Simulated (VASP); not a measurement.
# ZrOs (Cmmm) in VASP: further runs, part 2 of 3

VASP 6.6.1. Earlier steps stand in the parts before.

### Step 3. Single point, PBEsol (strain -0.0200 x Voigt [0, 0, 0, 0, 1, 0])

INCAR reads:

```
  PREC = Accurate
  ENCUT = 520
  EDIFF = 1E-6
  ISMEAR = 0
  SIGMA = 0.15
  LREAL = F
  LASPH = T
  NELM = 80
  ALGO = Fast
  ISIF = 2
  LWAVE = F
  LCHARG = F
  GGA = PS
  NBANDS = 17
```

KPOINTS reads:

```
regular mesh
0
Gamma
  14 14 14
```

POSCAR reads:

```
ZrOs
1.0
    3.2630000000      0.0000000000     -0.0326300000
    0.0000000000      3.2630000000      0.0000000000
   -0.0326300000      0.0000000000      3.2630000000
Zr Os
1 1
Direct
    0.5000000000      0.5000000000      0.5000000000
    0.0000000000      0.0000000000      0.0000000000
```

Potentials or basis: VASP PAW PBE potentials, release 64 (Zr_sv, Os).

Launch:

```sh
$ cat potpaw_PBE.64/Zr_sv/POTCAR potpaw_PBE.64/Os/POTCAR > POTCAR
$ mpirun -np 1 vasp_std > vasp.out
```

Run time: 9 min. Hardware: 1 thread of Oxide Virtual Turin-like, shared host; peak memory 0.35 GiB.

Results (log left out):

| Property | Result |
| --- | --- |
| Free energy | -22.4140 eV |
| Pressure | -3.1 GPa |
| Band gap on the k mesh | zero (bands 10 and 11 overlap by 1.34 eV) |

Stress tensor (GPa, compression positive):
```
-3.08  0.00  1.84
 0.00 -3.04  0.00
 1.84  0.00 -3.08
```

Levels at points of the mesh, in eV from the Fermi level:
| k point | band 7 | band 8 | band 9 | band 10 | band 11 | band 12 | band 13 | band 14 |
| --- | --- | --- | --- | --- | --- | --- | --- | --- |
| (0.00, 0.00, 0.00) | -5.16 | -1.68 | -1.56 | -1.43 | 2.17 | 2.18 | 5.10 | 5.24 |
| (0.50, 0.00, 0.00) | -3.47 | -1.63 | -1.63 | -1.09 | -0.65 | 1.01 | 1.02 | 1.05 |
| (0.00, 0.50, 0.00) | -3.47 | -1.65 | -1.62 | -1.09 | -0.65 | 0.99 | 1.04 | 1.05 |
| (0.50, 0.50, 0.00) | -3.28 | -3.28 | 0.53 | 0.61 | 1.24 | 1.24 | 2.84 | 5.12 |
| (0.50, 0.00, 0.50) | -3.33 | -3.23 | 0.52 | 0.60 | 1.09 | 1.39 | 2.85 | 5.12 |
| (0.50, 0.50, 0.50) | -2.79 | -2.18 | -2.12 | -2.05 | 0.62 | 0.62 | 3.90 | 5.30 |

Caveat: the cell differs from its parent crystal (strain -0.0200 x Voigt [0, 0, 0, 0, 1, 0]); the cell stands under tension; the PAW data sets were made with another functional, which shifts forces and pressure a little; spin-orbit coupling is left out, which moves the levels of the heavy elements.

### Step 4. Single point, PBEsol (strain +0.0100 x Voigt [0, 0, 0, 0, 1, 0])

INCAR reads:

```
PREC = Accurate
ENCUT = 520
EDIFF = 1E-6
ISMEAR = 0
SIGMA = 0.15
LREAL = False
LASPH = True
NELM = 100
ALGO = Fast
ISIF = 2
LWAVE = False
LCHARG = False
GGA = PS
NBANDS = 17
```

KPOINTS reads:

```
Automatic mesh
0
Gamma
  14 14 14
```

POSCAR reads:

```
ZrOs
1.0
    3.2630000000      0.0000000000      0.0163150000
    0.0000000000      3.2630000000      0.0000000000
    0.0163150000      0.0000000000      3.2630000000
Zr Os
1 1
Direct
    0.5000000000      0.5000000000      0.5000000000
    0.0000000000      0.0000000000      0.0000000000
```

Potentials or basis: VASP PAW PBE potentials, release 64 (Zr_sv, Os).

Launch:

```sh
$ cat potpaw_PBE.64/Zr_sv/POTCAR potpaw_PBE.64/Os/POTCAR > POTCAR
$ mpirun -np 1 vasp_std > vasp.out
```

OUTCAR:

```text
PREC = Accurate
   ENCUT = 520
   EDIFF = 1E-6
   ISMEAR = 0
   LREAL = False
   LASPH = True
   NELM = 100
   ISIF = 2
   GGA = PS

 ion  position               nearest neighbor table
   1  0.500  0.500  0.500-   2 2.82   2 2.82   2 2.82   2 2.82   2 2.84   2 2.84   2 2.84   2 2.84

   2  0.000  0.000  0.000-   1 2.82   1 2.82   1 2.82   1 2.82   1 2.84   1 2.84   1 2.84   1 2.84

  LATTYP: Found a base centered orthorhombic cell.
 ALAT       =     4.5915059598
 B/A-ratio  =     1.0100502513
 C/A-ratio  =     0.7106600816

  Lattice vectors:

 A1 = (  -3.2630000000,   0.0000000000,  -0.0163150000)
 A2 = (   0.0163150000,   0.0000000000,   3.2630000000)
 A3 = (   0.0000000000,   3.2630000000,   0.0000000000)

Analysis of symmetry for initial positions (statically):
=====================================================================
 Subroutine PRICEL returns:
 Original cell was already a primitive cell.

 Routine SETGRP: Setting up the symmetry group for a
 base centered orthorhombic supercell.

 Subroutine GETGRP returns: Found  8 space group operations
 (whereof  8 operations were pure point group operations)
 out of a pool of  8 trial point group operations.

The static configuration has the point symmetry D_2h.

Analysis of symmetry for dynamics (positions and initial velocities):
=====================================================================
 Subroutine PRICEL returns:
 Original cell was already a primitive cell.

 Routine SETGRP: Setting up the symmetry group for a
 base centered orthorhombic supercell.

 Subroutine GETGRP returns: Found  8 space group operations
 (whereof  8 operations were pure point group operations)
 out of a pool of  8 trial point group operations.

The dynamic configuration has the point symmetry D_2h.

 Subroutine INISYM returns: Found  8 space group operations
[... 107 lines left out ...]
   PSTRESS=    0.0 pullay stress
   NELECT =      20.0000    total number of electrons
   NUPDOWN=      -1.0000    fix difference up-down
   EMIN   =  10.00;   EMAX   =-10.00  energy-range for DOS
   EFERMI =   0.00;   METHOD = LEGACY
   ISMEAR =     0;   SIGMA  =   0.15  broadening in eV -4-tet -1-fermi 0-gaus
   EFERMI_NEDOS =   21; number of points for ismear=-14 and -15
   IALGO  =     68    algorithm
   IMIX   =      4    mixing-type and parameters
     AMIX     =   0.40;   BMIX     =  1.00
     AMIX_MAG =   1.60;   BMIX_MAG =  1.00
  volume/ion in A,a.u.               =      17.37       117.22
  Fermi-wavevector in a.u.,A,eV,Ry     =   1.361877  2.573575 25.234866  1.854710
  Thomas-Fermi vector in A             =   2.488416
   LORBIT       =      0    0 simple, 1 ext, 2 COOP (PROOUT), +10 PAW based schemes
   GGA     = PS    functional components
   LHFCALC =     F    Hartree Fock is set to
   AEXX    =    0.0000 exact exchange contribution
   IVDW    =     0    specifies the selected vdW correction
   LEPSILON=     F    determine dielectric tensor
   LRPA    =     F    only Hartree local field effects (RPA)
 non-spin polarized calculation
 RMM-DIIS sequential band-by-band and
 Gauss-broadening in eV      SIGMA  =   0.15
  energy-cutoff  :      520.00
  volume of cell :       34.74
 maximum number of plane-waves:       956
   NGX = 13   NGY = 13   NGZ = 13

 number of electron      20.0000000 magnetization

 Free energy of the ion-electron system (eV)
  ---------------------------------------------------
  ext. energy  EPLUGINS =         0.00000000
  ---------------------------------------------------
  free energy    TOTEN  =       -22.41693111 eV

  energy without entropy =      -22.41347666  energy(sigma->0) =      -22.41520389

 E-fermi :   9.6535     XC(G=0): -12.7638

 val. band max:        9.6450831761   @ k =   0.1429   0.5000  -0.0000
 cond. band min:       9.6937653417   @ k =  -0.4286   0.0000   0.1429
 fundamental gap:      0.0486821656
 Fermi energy:         9.6535074056

 k-point     1 :       0.0000    0.0000    0.0000
  band No.  band energies     occupation
      1     -38.9609      2.00000
      2     -16.8520      2.00000
      3     -16.8485      2.00000
      4     -16.8449      2.00000
      5       1.6890      2.00000
      6       4.4879      2.00000
[... 457 lines left out ...]
      4     -16.8180      2.00000
      5       4.9241      2.00000
      6       5.8764      2.00000
[... 9 lines left out ...]
     16      15.3734      0.00000
     17      22.5422      0.00000

 [... further k-points ...]
[... 5 lines left out ...]
  --------------------------------------------------------------------------------------
  -------------------------------------------------------------------------------------
  Total       -0.6759489     -0.6738124     -0.6759489      0.0000000      0.0000000     -0.1993876
  in kB      -31.1733924    -31.0748635    -31.1733924      0.0000000      0.0000000     -9.1953505
  external PRESSURE =     -31.1405494 kB  Pullay stress =       0.0000000 kB

 VOLUME and BASIS-vectors are now :
 -----------------------------------------------------------------------------
  energy-cutoff  :      520.00
  volume of cell :       34.74
      direct lattice vectors                 reciprocal lattice vectors
     3.263000000  0.000000000  0.016315000     0.306474104  0.000000000 -0.001532371
     0.000000000  3.263000000  0.000000000     0.000000000  0.306466442  0.000000000
     0.016315000  0.000000000  3.263000000    -0.001532371  0.000000000  0.306474104

 POSITION                                       TOTAL-FORCE (eV/Angst)
 -----------------------------------------------------------------------------------
      1.63966      1.63150      1.63966        -0.000000      0.000000      0.000000
      0.00000      0.00000      0.00000         0.000000      0.000000      0.000000
 -----------------------------------------------------------------------------------
    total drift:                                0.000000     -0.000000     -0.000000

  FREE ENERGIE OF THE ION-ELECTRON SYSTEM (eV)
  ---------------------------------------------------
  free  energy   TOTEN  =       -22.4169311130 eV

  energy  without entropy=      -22.4134766626  energy(sigma->0) =      -22.41520389
```

stdout:

```text
POSCAR found type information on POSCAR ZrOs
 POSCAR found :  2 types and       2 ions
 scaLAPACK will be used
 -----------------------------------------------------------------------------
|                                                                             |
|                                                                             |
[... 32 lines left out ...]
WARNING in EDDRMM: call to ZHEGV failed, returncode =   6  3     16
WARNING in EDDRMM: call to ZHEGV failed, returncode =   6  3      5
WARNING in EDDRMM: call to ZHEGV failed, returncode =   6  3     15
WARNING in EDDRMM: call to ZHEGV failed, returncode =   8  4     14
WARNING in EDDRMM: call to ZHEGV failed, returncode =   6  3      8
WARNING in EDDRMM: call to ZHEGV failed, returncode =   6  3     10
WARNING in EDDRMM: call to ZHEGV failed, returncode =   6  3      6
WARNING in EDDRMM: call to ZHEGV failed, returncode =   6  3     12
```

It took 6.7 min on 1 thread of Oxide Virtual Turin-like, shared host; peak memory 0.34 GiB.

What came out:

```
Free energy            : -22.4169 eV
Pressure               : -3.1 GPa
Band gap on the k mesh : zero (bands 10 and 11 overlap by 1.34 eV)
```

Stress tensor (GPa, compression positive):
```
-3.12  0.00 -0.92
 0.00 -3.11  0.00
-0.92  0.00 -3.12
```

Caveat: the cell differs from its parent crystal (strain +0.0100 x Voigt [0, 0, 0, 0, 1, 0]); the cell stands under tension; the PAW data sets were made with another functional, which shifts forces and pressure a little; spin-orbit coupling is left out, which moves the levels of the heavy elements.

### Step 5. Single point, PBEsol (strain +0.0350 x Voigt [0, 0, 0, 0, 1, 0])

INCAR reads:

```
ALGO     = Fast           # electronic algorithm
EDIFF    = 1E-6           # SCF threshold, eV
ENCUT    = 520            # plane-wave cutoff, eV
GGA      = PS             # functional
ISIF     = 2              # what is computed and relaxed
ISMEAR   = 0              # smearing method
LASPH    = T              # aspherical terms in the spheres
LCHARG   = T              # write CHGCAR
LELF     = T              # ELF
LREAL    = F              # projectors in reciprocal space
LVHAR    = T            
LWAVE    = F              # write WAVECAR
NBANDS   = 17             # bands
NELM     = 60             # most SCF steps
PREC     = Accurate       # precision mode
SIGMA    = 0.15           # smearing width, eV
```

KPOINTS reads:

```
k-points
0
Gamma
  14 14 14
```

POSCAR reads:

```
ZrOs
1.0
    3.2630000000      0.0000000000      0.0571025000
    0.0000000000      3.2630000000      0.0000000000
    0.0571025000      0.0000000000      3.2630000000
Zr Os
1 1
Direct
    0.5000000000      0.5000000000      0.5000000000
    0.0000000000      0.0000000000      0.0000000000
```

Launch:

```sh
$ cat potpaw_PBE.64/Zr_sv/POTCAR potpaw_PBE.64/Os/POTCAR > POTCAR
$ mpirun -np 1 vasp_std > vasp.out
```

It took 6.5 min on 1 thread of Oxide Virtual Turin-like, shared host; peak memory 0.34 GiB.

The run converged. Its results:

```yaml
Free_energy: -22.4059 eV
Pressure: -2.9 GPa
Band_gap_on_the_k_mesh: zero (bands 10 and 11 overlap by 1.35 eV)
```

Stress tensor (GPa, compression positive):
```
-2.96  0.00 -3.23
 0.00 -2.84  0.00
-3.23  0.00 -2.96
```

Levels at points of the mesh, in eV from the Fermi level:
| k point | band 8 | band 9 | band 10 | band 11 | band 12 | band 13 |
| --- | --- | --- | --- | --- | --- | --- |
| (0.00, 0.00, 0.00) | -1.77 | -1.58 | -1.35 | 2.17 | 2.20 | 4.99 |
| (0.50, 0.00, 0.00) | -1.64 | -1.63 | -1.10 | -0.66 | 1.01 | 1.03 |
| (0.00, 0.50, 0.00) | -1.66 | -1.61 | -1.09 | -0.66 | 0.97 | 1.05 |
| (0.50, 0.50, 0.00) | -3.29 | 0.52 | 0.61 | 1.24 | 1.24 | 2.85 |
| (0.50, 0.00, 0.50) | -3.21 | 0.51 | 0.60 | 0.98 | 1.51 | 2.87 |
| (0.50, 0.50, 0.50) | -2.23 | -2.12 | -2.00 | 0.61 | 0.62 | 3.90 |

Caveat: the cell differs from its parent crystal (strain +0.0350 x Voigt [0, 0, 0, 0, 1, 0]); the PAW data sets were made with another functional, which shifts forces and pressure a little; spin-orbit coupling is left out, which moves the levels of the heavy elements.

[end of part 2 of 3]

The gap in the log of VASP goes by the Fermi energy; the results here count the filled bands.